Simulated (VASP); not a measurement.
# CeMg (Pm-3m) in VASP: single point with PBE

Aim: the single point of CeMg with PBE.

Everything below comes from runs of VASP 6.6.1. Logs are shortened: lines on timing, memory, paths and dates and some standing lists are left out, and cuts for length are marked.

## 1. The structure

It takes space group Pm-3m (No. 221, cubic). Conventional cell: a = 3.955 Å, b = 3.955 Å, c = 3.955 Å, α = 90.00°, β = 90.00°, γ = 90.00°. Around Mg (site symmetry m-3m) lie 8 Ce at 3.43 Å. Ce (site symmetry m-3m) is surrounded by 8 Mg at 3.43 Å.

## 2. Single point, PBE, collinear spin, typed start

INCAR reads:

```
SYSTEM = CeMg
PREC = Accurate
ENCUT = 520
EDIFF = 1E-6
ISMEAR = -1
SIGMA = 0.1432
LREAL = .FALSE.
LASPH = .TRUE.
NELM = 150
ALGO = Fast
ISIF = 2
LWAVE = .FALSE.
LCHARG = .TRUE.
ISPIN = 2
MAGMOM = 0 0 1 -1
LORBIT = 11
LMAXMIX = 6
GGA = PE
LELF = .TRUE.
LVHAR = .TRUE.
NBANDS = 26
```

KPOINTS reads:

```
regular mesh
0
G
  4 4 6
  0 0 0
```

POSCAR reads:

```
CeMg
1.0
   -3.9551920300     -3.9551920300      0.0000000000
   -3.9551920300      3.9551920300      0.0000000000
    0.0000000000      0.0000000000     -3.9551920300
Mg Ce
2 2
Direct
    0.0000000000      0.0000000000      0.0000000000
    0.5000000000      0.5000000000      0.0000000000
    0.0000000000      0.5000000000      0.5000000000
    0.5000000000      0.0000000000      0.5000000000
```

Potentials or basis: VASP PAW PBE potentials, release 64 (Mg, Ce).

Run with:

```sh
$ cat potpaw_PBE.64/Mg/POTCAR potpaw_PBE.64/Ce/POTCAR > POTCAR
$ mpirun -np 1 vasp_std > vasp.out
```

OUTCAR:

```text
SYSTEM = CeMg
   PREC = Accurate
   ENCUT = 520
   EDIFF = 1E-6
   ISMEAR = -1
   LREAL = .FALSE.
   LASPH = .TRUE.
   NELM = 150
   ISIF = 2
   ISPIN = 2
   LORBIT = 11
   GGA = PE

 ion  position               nearest neighbor table
   1  0.000  0.000  0.000-
   2  0.500  0.500  0.000-
   3  0.000  0.500  0.500-
   4  0.500  0.000  0.500-

  LATTYP: Found a simple tetragonal cell.
 ALAT       =     5.5934862106
 C/A-ratio  =     0.7071067812

  Lattice vectors:

 A1 = (  -3.9551920300,  -3.9551920300,   0.0000000000)
 A2 = (  -3.9551920300,   3.9551920300,   0.0000000000)
 A3 = (   0.0000000000,   0.0000000000,  -3.9551920300)

Analysis of symmetry for initial positions (statically):
=====================================================================
 Subroutine PRICEL returns following result:

  LATTYP: Found a simple cubic cell.
 ALAT       =     3.9551920300

  Lattice vectors:

 A1 = (   0.0000000000,  -3.9551920300,   0.0000000000)
 A2 = (  -3.9551920300,   0.0000000000,   0.0000000000)
 A3 = (   0.0000000000,   0.0000000000,  -3.9551920300)

   2 primitive cells build up your supercell.

 Routine SETGRP: Setting up the symmetry group for a
 simple tetragonal supercell.

 Subroutine GETGRP returns: Found 16 space group operations
 (whereof 16 operations were pure point group operations)
 out of a pool of 16 trial point group operations.

The static configuration has the point symmetry D_4h.

Analysis of symmetry for dynamics (positions and initial velocities):
=====================================================================
 Subroutine PRICEL returns following result:

  LATTYP: Found a simple cubic cell.
 ALAT       =     3.9551920300

  Lattice vectors:

 A1 = (   0.0000000000,  -3.9551920300,   0.0000000000)
 A2 = (  -3.9551920300,   0.0000000000,   0.0000000000)
 A3 = (   0.0000000000,   0.0000000000,  -3.9551920300)

   2 primitive cells build up your supercell.

 Routine SETGRP: Setting up the symmetry group for a
 simple tetragonal supercell.

 Subroutine GETGRP returns: Found 16 space group operations
 (whereof 16 operations were pure point group operations)
 out of a pool of 16 trial point group operations.

The dynamic configuration has the point symmetry D_4h.

Analysis of structural, dynamic, and magnetic symmetry:
=====================================================================
 Subroutine PRICEL returns following result:

  LATTYP: Found a simple cubic cell.
 ALAT       =     3.9551920300

  Lattice vectors:

 A1 = (   0.0000000000,  -3.9551920300,   0.0000000000)
 A2 = (  -3.9551920300,   0.0000000000,   0.0000000000)
 A3 = (   0.0000000000,   0.0000000000,  -3.9551920300)

   2 primitive cells build up your supercell.

 Routine SETGRP: Setting up the symmetry group for a
 simple tetragonal supercell.

 Subroutine GETGRP returns: Found 16 space group operations
 (whereof 16 operations were pure point group operations)
 out of a pool of 16 trial point group operations.

The overall configuration has the point symmetry D_4h.

 Subroutine INISYM returns: Found 16 space group operations
 (whereof 16 operations are pure point group operations),
 and found     2 'primitive' translations

----------------------------------------------------------------------------------------

                                     Primitive cell

  volume of cell :      61.8732

  direct lattice vectors                    reciprocal lattice vectors
     0.000000000 -3.955192030  0.000000000     0.000000000 -0.252832225  0.000000000
    -3.955192030  0.000000000  0.000000000    -0.252832225  0.000000000  0.000000000
     0.000000000  0.000000000 -3.955192030     0.000000000  0.000000000 -0.252832225

  length of vectors
     3.955192030  3.955192030  3.955192030     0.252832225  0.252832225  0.252832225

  position of ions in fractional coordinates (direct lattice)
     0.000000000  0.000000000  0.000000000
     0.500000000  0.500000000  0.500000000

  ion indices of the primitive-cell ions
   primitive index   ion index
                 1           1
                 2           3

----------------------------------------------------------------------------------------

 KPOINTS: regular mesh

Automatic generation of k-mesh.
 Grid dimensions read from file:
 generate k-points for:    4    4    6

 Generating k-lattice:

  Cartesian coordinates                     Fractional coordinates (reciprocal lattice)
    -0.031604028 -0.031604028  0.000000000     0.250000000  0.000000000  0.000000000
    -0.031604028  0.031604028  0.000000000     0.000000000  0.250000000  0.000000000
     0.000000000  0.000000000 -0.042138704     0.000000000  0.000000000  0.166666667

  Length of vectors
     0.044694845  0.044694845  0.042138704

  Shift w.r.t. Gamma in fractional coordinates (k-lattice)
     0.000000000  0.000000000  0.000000000

 Subroutine IBZKPT returns following result:
 ===========================================

 Found     24 irreducible k-points:

 Following reciprocal coordinates:
            Coordinates               Weight
  0.000000  0.000000  0.000000      1.000000
  0.250000  0.000000  0.000000      4.000000
  0.500000  0.000000  0.000000      2.000000
  0.250000  0.250000  0.000000      4.000000
  0.500000  0.250000  0.000000      4.000000
  0.500000  0.500000  0.000000      1.000000
[... 16 lines left out ...]
  0.500000  0.250000  0.500000      4.000000
  0.500000  0.500000  0.500000      1.000000
   k-points           NKPTS =     24   k-points in BZ     NKDIM =     24   number of bands    NBANDS=     26
   number of dos      NEDOS =    301   number of ions     NIONS =      4
   total plane-waves  NPLWV =  52920
   dimension x,y,z NGX =    42 NGY =   42 NGZ =   30
   dimension x,y,z NGXF=    84 NGYF=   84 NGZF=   60
   ions per type =               2   2
   NGX,Y,Z   is equivalent  to a cutoff of  12.48, 12.48, 12.61 a.u.
   NGXF,Y,Z  is equivalent  to a cutoff of  24.97, 24.97, 25.22 a.u.
 SYSTEM =  CeMg
   PREC   = accura    normal or accurate (medium, high low for compatibility)
   ISTART =      0    job   : 0-new  1-cont  2-samecut
   ICHARG =      2    charge: 1-file 2-atom 10-const
   ISPIN  =      2    spin polarized calculation?
   LNONCOLLINEAR =      F non collinear calculations
   LSORBIT =      F    spin-orbit coupling
   LASPH  =      T    aspherical Exc in radial PAW
   ENCUT  =  520.0 eV  38.22 Ry    6.18 a.u.  10.40 10.40  7.35*2*pi/ulx,y,z
   NELM   =    150;   NELMIN=  2; NELMDL= -5     # of ELM steps
   EDIFF  = 0.1E-05   stopping-criterion for ELM
   LREAL  =      F    real-space projection
   EDIFFG = 0.1E-04   stopping-criterion for IOM
   NSW    =      0    number of steps for IOM
   IBRION =     -1    ionic relax: 0-MD 1-quasi-New 2-CG
   NFREE  =      0    steps in history (QN), initial steepest desc. (CG)
   ISIF   =      2    stress and relaxation
   ISYM   =      2    0-nonsym 1-usesym 2-fastsym
   POTIM  = 0.5000    time-step for ionic-motion
   TEBEG  =    0.0;   TEEND  =   0.0 temperature during run
   PSTRESS=    0.0 pullay stress
   NELECT =      28.0000    total number of electrons
   NUPDOWN=      -1.0000    fix difference up-down
   EMIN   =  10.00;   EMAX   =-10.00  energy-range for DOS
   EFERMI =   0.00;   METHOD = LEGACY
   ISMEAR =    -1;   SIGMA  =   0.14  broadening in eV -4-tet -1-fermi 0-gaus
   EFERMI_NEDOS =   21; number of points for ismear=-14 and -15
   IALGO  =     68    algorithm
   IMIX   =      4    mixing-type and parameters
     AMIX     =   0.40;   BMIX     =  1.00
     AMIX_MAG =   1.60;   BMIX_MAG =  1.00
  volume/ion in A,a.u.               =      30.94       208.77
  Fermi-wavevector in a.u.,A,eV,Ry     =   0.997585  1.885162 13.540191  0.995176
  Thomas-Fermi vector in A             =   2.129751
   LORBIT       =     11    0 simple, 1 ext, 2 COOP (PROOUT), +10 PAW based schemes
   GGA     = PE    functional components
   LHFCALC =     F    Hartree Fock is set to
   AEXX    =    0.0000 exact exchange contribution
   IVDW    =     0    specifies the selected vdW correction
   LEPSILON=     F    determine dielectric tensor
   LRPA    =     F    only Hartree local field effects (RPA)
 spin polarized calculation
 RMM-DIIS sequential band-by-band and
  energy-cutoff  :      520.00
  volume of cell :      123.75
 maximum number of plane-waves:      3395
 NGX is ok and might be reduce to    42
   NGX = 21   NGY = 21   NGZ = 15

 number of electron      27.9999999 magnetization       0.0000000

 number of electron      27.9999999 magnetization      -0.0000000

 Free energy of the ion-electron system (eV)
  ---------------------------------------------------
  ext. energy  EPLUGINS =         0.00000000
  ---------------------------------------------------
  free energy    TOTEN  =       -14.97646703 eV

  energy without entropy =      -14.02750501  energy(sigma->0) =      -14.50198602

 E-fermi :   4.5631     XC(G=0):  -9.1340

 val. band max:        4.5485118262   @ k =   0.5000   0.0000   0.0000
 cond. band min:       4.5635953990   @ k =   0.5000   0.5000   0.5000
 fundamental gap:      0.0150835727
 Fermi energy:         4.5631394034

 spin component 1

 k-point     1 :       0.0000    0.0000    0.0000
  band No.  band energies     occupation
      1     -30.3155      1.00000
      2     -29.8561      1.00000
      3     -13.1780      1.00000
      4     -13.1780      1.00000
      5     -12.9125      1.00000
      6     -12.6733      1.00000
[... 18 lines left out ...]
     25       5.4741      0.00172
     26       5.5434      0.00106

 k-point     2 :       0.2500    0.0000    0.0000
  band No.  band energies     occupation
      1     -30.3144      1.00000
      2     -29.8566      1.00000
      3     -13.1546      1.00000
      4     -13.1471      1.00000
      5     -12.9106      1.00000
      6     -12.7166      1.00000
[... 18 lines left out ...]
     25       5.4598      0.00190
[... 608 lines left out ...]
     25       5.4462      0.00209
     26       5.5490      0.00102

 k-point    24 :       0.5000    0.5000    0.5000
  band No.  band energies     occupation
      1     -30.2873      1.00000
      2     -29.8310      1.00000
      3     -13.3000      1.00000
      4     -13.1678      1.00000
      5     -13.1678      1.00000
      6     -12.8941      1.00000
[... 18 lines left out ...]
     25       5.5369      0.00111
     26       5.5761      0.00085
 Fermi energy:         4.5631394034

 spin component 2

 k-point     1 :       0.0000    0.0000    0.0000
  band No.  band energies     occupation
      1     -30.3155      1.00000
      2     -29.8561      1.00000
      3     -13.1780      1.00000
      4     -13.1780      1.00000
      5     -12.9125      1.00000
      6     -12.6733      1.00000
[... 18 lines left out ...]
     25       5.4806      0.00165
     26       5.5422      0.00107

 k-point     2 :       0.2500    0.0000    0.0000
  band No.  band energies     occupation
      1     -30.3144      1.00000
      2     -29.8566      1.00000
      3     -13.1546      1.00000
      4     -13.1471      1.00000
      5     -12.9106      1.00000
      6     -12.7166      1.00000
[... 18 lines left out ...]
     25       5.4627      0.00187
[... 608 lines left out ...]
     25       5.4334      0.00229
     26       5.5645      0.00092

 k-point    24 :       0.5000    0.5000    0.5000
  band No.  band energies     occupation
      1     -30.2873      1.00000
      2     -29.8310      1.00000
      3     -13.3000      1.00000
      4     -13.1678      1.00000
      5     -13.1678      1.00000
      6     -12.8941      1.00000
[... 18 lines left out ...]
     25       5.5360      0.00112
     26       5.5381      0.00110

------------------------ aborting loop because EDIFF is reached ----------------------------------------

  FORCE on cell =-STRESS in cart. coord.  units (eV):
  Direction    XX          YY          ZZ          XY          YZ          ZX
  --------------------------------------------------------------------------------------
  -------------------------------------------------------------------------------------
  Total       -1.3562866     -1.3562866     -1.4674438      0.0000000     -0.0000000      0.0000000
  in kB      -17.5601946    -17.5601946    -18.9993765      0.0000000     -0.0000000      0.0000000
  external PRESSURE =     -18.0399219 kB  Pullay stress =       0.0000000 kB

 VOLUME and BASIS-vectors are now :
 -----------------------------------------------------------------------------
  energy-cutoff  :      520.00
  volume of cell :      123.75
      direct lattice vectors                 reciprocal lattice vectors
    -3.955192030 -3.955192030  0.000000000    -0.126416112 -0.126416112  0.000000000
    -3.955192030  3.955192030  0.000000000    -0.126416112  0.126416112  0.000000000
     0.000000000  0.000000000 -3.955192030     0.000000000  0.000000000 -0.252832225

 POSITION                                       TOTAL-FORCE (eV/Angst)
 -----------------------------------------------------------------------------------
      0.00000      0.00000      0.00000        -0.000000     -0.000000      0.000000
     -3.95519      0.00000      0.00000        -0.000000     -0.000000     -0.000000
     -1.97760      1.97760     -1.97760         0.000000      0.000000      0.000000
     -1.97760     -1.97760     -1.97760        -0.000000     -0.000000      0.000000
 -----------------------------------------------------------------------------------
    total drift:                               -0.000000      0.000000     -0.000000

  FREE ENERGIE OF THE ION-ELECTRON SYSTEM (eV)
  ---------------------------------------------------
  free  energy   TOTEN  =       -14.9764670264 eV

  energy  without entropy=      -14.0275050090  energy(sigma->0) =      -14.50198602

 total charge

# of ion       s       p       d       f       tot
--------------------------------------------------
    1        0.239   0.119   0.010   0.000   0.367
    2        0.239   0.119   0.010   0.000   0.367
    3        2.069   5.658   0.800   1.053   9.579
    4        2.069   5.658   0.800   1.053   9.579
--------------------------------------------------
tot          4.615  11.553   1.619   2.106  19.893

 magnetization (x)

# of ion       s       p       d       f       tot
--------------------------------------------------
    1        0.000   0.000   0.000   0.000   0.000
    2        0.000   0.000   0.000   0.000   0.000
    3        0.001  -0.000   0.090   0.841   0.932
    4       -0.001   0.000  -0.090  -0.841  -0.932
--------------------------------------------------
tot          0.000   0.000   0.000   0.000   0.000
```

Run time: 7.4 min. Hardware: 1 thread of Intel Xeon Platinum 8375C at 2.90GHz (Ice Lake), shared host; peak memory 0.36 GiB.

What came out:

| Item | Value |
| --- | --- |
| Free energy | -14.9765 eV |
| Pressure | -1.8 GPa |
| Band gap on the k mesh | none (metal or under the smearing width) |
| Net moment | 0.00 μB per cell |
| Site moments | Mg +0.00; Ce +0.93, -0.93 μB |
| Valence electrons inside the program's atomic spheres | Mg 0.37; Ce 9.58 |

Stress tensor (GPa, compression positive):
```
-1.76  0.00  0.00
 0.00 -1.76  0.00
 0.00  0.00 -1.90
```

Caveat: the magnetic or orbital state may not be the lowest; spin-orbit coupling is left out, which moves the levels of the heavy elements; without U or exact exchange the f levels are misplaced, which can shift volumes.
